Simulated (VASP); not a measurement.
# TiNbB2 in VASP: single point with PBEsol

Aim: the single point of TiNbB2 with PBEsol.

Program: VASP 6.6.1. These are calculated values, not measurements. Logs are shortened: lines on timing, memory, paths and dates and some standing lists are left out, and cuts for length are marked.

## 1. The cell of the first run

The cell holds a slab with vacuum, 12 atoms: a = 3.100 Å, b = 3.297 Å, c = 30.218 Å, α = 90.00°, β = 90.00°, γ = 90.00°.

## 2. Single point, PBEsol

INCAR reads:

```
PREC = Accurate ; ENCUT = 420
EDIFF = 1E-6 ; ISMEAR = 0
SIGMA = 0.1 ; LREAL = F
LASPH = T ; NELM = 120
ALGO = Normal ; ISIF = 2
LWAVE = F ; LCHARG = F
LDIPOL = T ; IDIPOL = 3
DIPOL = 0.5 0.5 0.492 ; GGA = PS
NBANDS = 58 ; GGA_COMPAT = F
NELMDL = -8
```

KPOINTS reads:

```
Automatic mesh
0
Gamma
  8 8 1
```

POSCAR reads:

```
TiNbB2
1.0
    3.1004604000      0.0000000000      0.0000000000
    0.0000000000      3.2967733600      0.0000000000
    0.0000000000      0.0000000000     30.2176568657
B Ti Nb
6 3 3
Direct
    0.0000000000      0.0000000000      0.2978391091
    0.5000000000      0.0000000000      0.3307951492
    0.0000000000      0.5000000000      0.4412021697
    0.5000000000      0.5000000000      0.4741582099
    0.0000000000      0.0000000000      0.5817546362
    0.5000000000      0.0000000000      0.6150470750
    0.0000000000      0.5000000000      0.3554824194
    0.0000000000      0.0000000000      0.4976053303
    0.0000000000      0.5000000000      0.6395570192
    0.5000000000      0.0000000000      0.4154347696
    0.5000000000      0.5000000000      0.5572214736
    0.5000000000      0.0000000000      0.6957387582
```

Potentials or basis: VASP PAW PBE potentials, release 64 (B, Ti_sv, Nb_sv).

Command:

```
cat potpaw_PBE.64/B/POTCAR potpaw_PBE.64/Ti_sv/POTCAR potpaw_PBE.64/Nb_sv/POTCAR > POTCAR
mpirun -np 1 vasp_std > vasp.out
```

OUTCAR:

```text
PREC = Accurate
   ENCUT = 420
   EDIFF = 1E-6
   ISMEAR = 0
   LREAL = F
   LASPH = T
   NELM = 120
   ISIF = 2
   GGA = PS
   NELMDL = -8

 ion  position               nearest neighbor table
   1  0.000  0.000  0.298-   2 1.84   2 1.84   7 2.40   7 2.40
   2  0.500  0.000  0.331-   1 1.84   1 1.84   7 2.38   7 2.38   7 2.38   7 2.38  10 2.56
   3  0.000  0.500  0.441-   4 1.84   4 1.84   8 2.37   8 2.37  10 2.39  10 2.39  10 2.39  10 2.39

   4  0.500  0.500  0.474-   3 1.84   3 1.84   8 2.37   8 2.37   8 2.37   8 2.37  10 2.42  10 2.42
                            11 2.51
   5  0.000  0.000  0.582-   6 1.85   6 1.85  11 2.38  11 2.38  11 2.38  11 2.38   9 2.40   9 2.40
                             8 2.54
   6  0.500  0.000  0.615-   5 1.85   5 1.85   9 2.38   9 2.38   9 2.38   9 2.38  11 2.40  11 2.40
                            12 2.44
   7  0.000  0.500  0.355-   2 2.38   2 2.38   2 2.38   2 2.38   1 2.40   1 2.40  10 2.90  10 2.90
                            10 2.90  10 2.90
   8  0.000  0.000  0.498-   3 2.37   3 2.37   4 2.37   4 2.37   4 2.37   4 2.37   5 2.54  11 2.89
                            11 2.89  11 2.89  11 2.89  10 2.93  10 2.93
   9  0.000  0.500  0.640-   6 2.38   6 2.38   6 2.38   6 2.38   5 2.40   5 2.40  12 2.83  12 2.83
                            12 2.83  12 2.83  11 2.93  11 2.93
  10  0.500  0.000  0.415-   3 2.39   3 2.39   3 2.39   3 2.39   4 2.42   4 2.42   2 2.56   7 2.90
                             7 2.90   7 2.90   7 2.90   8 2.93   8 2.93
  11  0.500  0.500  0.557-   5 2.38   5 2.38   5 2.38   5 2.38   6 2.40   6 2.40   4 2.51   8 2.89
                             8 2.89   8 2.89   8 2.89   9 2.93   9 2.93
  12  0.500  0.000  0.696-   6 2.44   9 2.83   9 2.83   9 2.83   9 2.83

  LATTYP: Found a simple orthorhombic cell.
 ALAT       =     3.1004604000
 B/A-ratio  =     1.0633173576
 C/A-ratio  =     9.7461837815

  Lattice vectors:

 A1 = (   3.1004604000,   0.0000000000,   0.0000000000)
 A2 = (   0.0000000000,   3.2967733600,   0.0000000000)
 A3 = (   0.0000000000,   0.0000000000,  30.2176568657)

Analysis of symmetry for initial positions (statically):
=====================================================================
 Subroutine PRICEL returns:
 Original cell was already a primitive cell.

 Routine SETGRP: Setting up the symmetry group for a
 simple orthorhombic supercell.

 Subroutine GETGRP returns: Found  4 space group operations
 (whereof  4 operations were pure point group operations)
 out of a pool of  8 trial point group operations.

The static configuration has the point symmetry C_2v.

Analysis of symmetry for dynamics (positions and initial velocities):
=====================================================================
 Subroutine PRICEL returns:
 Original cell was already a primitive cell.

 Routine SETGRP: Setting up the symmetry group for a
 simple orthorhombic supercell.

 Subroutine GETGRP returns: Found  4 space group operations
 (whereof  4 operations were pure point group operations)
 out of a pool of  8 trial point group operations.

The dynamic configuration has the point symmetry C_2v.

 Subroutine INISYM returns: Found  4 space group operations
 (whereof  4 operations are pure point group operations),
 and found     1 'primitive' translations

----------------------------------------------------------------------------------------

                                     Primitive cell

  volume of cell :     308.8702

  direct lattice vectors                    reciprocal lattice vectors
     3.100460400  0.000000000  0.000000000     0.322532744  0.000000000  0.000000000
     0.000000000  3.296773360  0.000000000     0.000000000  0.303326887  0.000000000
     0.000000000  0.000000000 30.217656866     0.000000000  0.000000000  0.033093234

  length of vectors
     3.100460400  3.296773360 30.217656866     0.322532744  0.303326887  0.033093234

  position of ions in fractional coordinates (direct lattice)
     0.000000000  0.000000000  0.297839109
     0.500000000  0.000000000  0.330795149
     0.000000000  0.500000000  0.441202170
     0.500000000  0.500000000  0.474158210
     0.000000000  0.000000000  0.581754636
     0.500000000  0.000000000  0.615047075
     0.000000000  0.500000000  0.355482419
     0.000000000  0.000000000  0.497605330
     0.000000000  0.500000000  0.639557019
[... 36 lines left out ...]

  Shift w.r.t. Gamma in fractional coordinates (k-lattice)
     0.000000000  0.000000000  0.000000000

 Subroutine IBZKPT returns following result:
 ===========================================

 Found     25 irreducible k-points:

 Following reciprocal coordinates:
            Coordinates               Weight
  0.000000  0.000000  0.000000      1.000000
  0.125000  0.000000  0.000000      2.000000
  0.250000  0.000000  0.000000      2.000000
  0.375000  0.000000  0.000000      2.000000
  0.500000  0.000000  0.000000      1.000000
  0.000000  0.125000  0.000000      2.000000
[... 16 lines left out ...]
  0.250000  0.500000  0.000000      2.000000
  0.375000  0.500000  0.000000      2.000000
   k-points           NKPTS =     25   k-points in BZ     NKDIM =     25   number of bands    NBANDS=     58
   number of dos      NEDOS =    301   number of ions     NIONS =     12
   total plane-waves  NPLWV = 120960
   dimension x,y,z NGX =    24 NGY =   24 NGZ =  210
   dimension x,y,z NGXF=    48 NGYF=   48 NGZF=  420
   ions per type =               6   3   3
   NGX,Y,Z   is equivalent  to a cutoff of  12.87, 12.10, 11.55 a.u.
   NGXF,Y,Z  is equivalent  to a cutoff of  25.74, 24.20, 23.11 a.u.
 SYSTEM =  unknown system
   PREC   = accura    normal or accurate (medium, high low for compatibility)
   ISTART =      0    job   : 0-new  1-cont  2-samecut
   ICHARG =      2    charge: 1-file 2-atom 10-const
   ISPIN  =      1    spin polarized calculation?
   LNONCOLLINEAR =      F non collinear calculations
   LSORBIT =      F    spin-orbit coupling
   LASPH  =      T    aspherical Exc in radial PAW
   ENCUT  =  420.0 eV  30.87 Ry    5.56 a.u.   5.18  5.51 50.49*2*pi/ulx,y,z
   NELM   =    120;   NELMIN=  2; NELMDL= -8     # of ELM steps
   EDIFF  = 0.1E-05   stopping-criterion for ELM
   LREAL  =      F    real-space projection
   EDIFFG = 0.1E-04   stopping-criterion for IOM
   NSW    =      0    number of steps for IOM
   IBRION =     -1    ionic relax: 0-MD 1-quasi-New 2-CG
   NFREE  =      0    steps in history (QN), initial steepest desc. (CG)
   ISIF   =      2    stress and relaxation
   ISYM   =      2    0-nonsym 1-usesym 2-fastsym
   POTIM  = 0.5000    time-step for ionic-motion
   TEBEG  =    0.0;   TEEND  =   0.0 temperature during run
   PSTRESS=    0.0 pullay stress
   NELECT =      93.0000    total number of electrons
   NUPDOWN=      -1.0000    fix difference up-down
   EMIN   =  10.00;   EMAX   =-10.00  energy-range for DOS
   EFERMI =   0.00;   METHOD = LEGACY
   ISMEAR =     0;   SIGMA  =   0.10  broadening in eV -4-tet -1-fermi 0-gaus
   EFERMI_NEDOS =   21; number of points for ismear=-14 and -15
   IALGO  =     38    algorithm
   IMIX   =      4    mixing-type and parameters
     AMIX     =   0.40;   BMIX     =  1.00
     AMIX_MAG =   1.60;   BMIX_MAG =  1.00
  volume/ion in A,a.u.               =      25.74       173.70
  Fermi-wavevector in a.u.,A,eV,Ry     =   1.097262  2.073525 16.381204  1.203985
  Thomas-Fermi vector in A             =   2.233619
   LORBIT       =      0    0 simple, 1 ext, 2 COOP (PROOUT), +10 PAW based schemes
   GGA     = PS    functional components
   LHFCALC =     F    Hartree Fock is set to
   AEXX    =    0.0000 exact exchange contribution
   IVDW    =     0    specifies the selected vdW correction
   LEPSILON=     F    determine dielectric tensor
   LRPA    =     F    only Hartree local field effects (RPA)
 non-spin polarized calculation
 Gauss-broadening in eV      SIGMA  =   0.10
  energy-cutoff  :      420.00
  volume of cell :      308.87
 maximum number of plane-waves:      6097
 NGX is ok and might be reduce to    24
   NGX = 11   NGY = 11   NGZ =101

 dipolmoment           0.000000      0.000000      0.175792 electrons x Angstroem

 number of electron      93.0000012 magnetization

 dipolmoment           0.000000      0.000000     -0.069597 electrons x Angstroem

 Free energy of the ion-electron system (eV)
  ---------------------------------------------------
  ext. energy  EPLUGINS =         0.00000000
  ---------------------------------------------------
  free energy    TOTEN  =      -103.44748377 eV

  energy without entropy =     -103.41581170  energy(sigma->0) =     -103.43164774

 E-fermi :   1.8322     XC(G=0):  -6.2921

 val. band max:        1.8033318902   @ k =   0.3750   0.5000   0.0000
 cond. band min:       1.8357836667   @ k =   0.0000   0.3750   0.0000
 fundamental gap:      0.0324517765
 Fermi energy:         1.8321555368

 k-point     1 :       0.0000    0.0000    0.0000
  band No.  band energies     occupation
      1     -54.4611      2.00000
      2     -54.3516      2.00000
      3     -54.2130      2.00000
      4     -53.1081      2.00000
      5     -52.5538      2.00000
      6     -52.4311      2.00000
[... 1453 lines left out ...]
     57       4.9998      0.00000
     58       5.4261      0.00000

 [... further k-points ...]

------------------------ aborting loop because EDIFF is reached ----------------------------------------

 vacuum level on the upper side and lower side of the slab       (xc-potential included)        -0.756         0.426

  FORCE on cell =-STRESS in cart. coord.  units (eV):
  Direction    XX          YY          ZZ          XY          YZ          ZX
  --------------------------------------------------------------------------------------
  -------------------------------------------------------------------------------------
  Total       -9.8612468     -8.5624342     -7.5435290      0.0000000      0.0000000      0.0000000
  in kB      -51.1524390    -44.4152142    -39.1299311      0.0000000      0.0000000      0.0000000
  external PRESSURE =     -44.8991947 kB  Pullay stress =       0.0000000 kB

 VOLUME and BASIS-vectors are now :
 -----------------------------------------------------------------------------
  energy-cutoff  :      420.00
  volume of cell :      308.87
      direct lattice vectors                 reciprocal lattice vectors
     3.100460400  0.000000000  0.000000000     0.322532744  0.000000000  0.000000000
     0.000000000  3.296773360  0.000000000     0.000000000  0.303326887  0.000000000
     0.000000000  0.000000000 30.217656866     0.000000000  0.000000000  0.033093234

 POSITION                                       TOTAL-FORCE (eV/Angst)
 -----------------------------------------------------------------------------------
      0.00000      0.00000      9.00000         0.000000      0.000000      3.946890
      1.55023      0.00000      9.99585         0.000000      0.000000     -1.840355
      0.00000      1.64839     13.33210         0.000000      0.000000     -0.233685
      1.55023      1.64839     14.32795         0.000000      0.000000     -0.077438
      0.00000      0.00000     17.57926         0.000000      0.000000     -0.009322
      1.55023      0.00000     18.58528         0.000000      0.000000      0.010372
      0.00000      1.64839     10.74185         0.000000      0.000000     -1.366767
      0.00000      0.00000     15.03647         0.000000      0.000000      0.008882
      0.00000      1.64839     19.32591         0.000000      0.000000      0.015510
      1.55023      0.00000     12.55347         0.000000      0.000000     -0.433779
      1.55023      1.64839     16.83793         0.000000      0.000000     -0.010981
      1.55023      0.00000     21.02360         0.000000      0.000000     -0.009326
 -----------------------------------------------------------------------------------
    total drift:                                0.000000      0.000000     -0.000218

  FREE ENERGIE OF THE ION-ELECTRON SYSTEM (eV)
  ---------------------------------------------------
  free  energy   TOTEN  =      -103.4474837730 eV

  energy  without entropy=     -103.4158117002  energy(sigma->0) =     -103.43164774

 vacuum level on the upper side and lower side of the slab         5.561         6.777
```

Wall time 31 min (1 thread of Oxide Virtual Turin-like, shared host); peak memory 0.48 GiB.

What came out:

| Item | Value |
| --- | --- |
| Free energy | -103.4475 eV |
| Largest force | 3.947 eV/Å |
| Band gap on the k mesh | zero (an odd number of electrons rules out a gap without spin polarisation) |

Forces on the atoms (eV/Å):
```
B    0.000  0.000  3.947
B    0.000  0.000 -1.840
B    0.000  0.000 -0.234
B    0.000  0.000 -0.077
B    0.000  0.000 -0.009
B    0.000  0.000  0.010
Ti   0.000  0.000 -1.367
Ti   0.000  0.000  0.009
Ti   0.000  0.000  0.016
Nb   0.000  0.000 -0.434
Nb   0.000  0.000 -0.011
Nb   0.000  0.000 -0.009
```

Caveat: the PAW data sets were made with another functional, which shifts forces and pressure a little.

The gap in the log of VASP goes by the Fermi energy; the results here count the filled bands.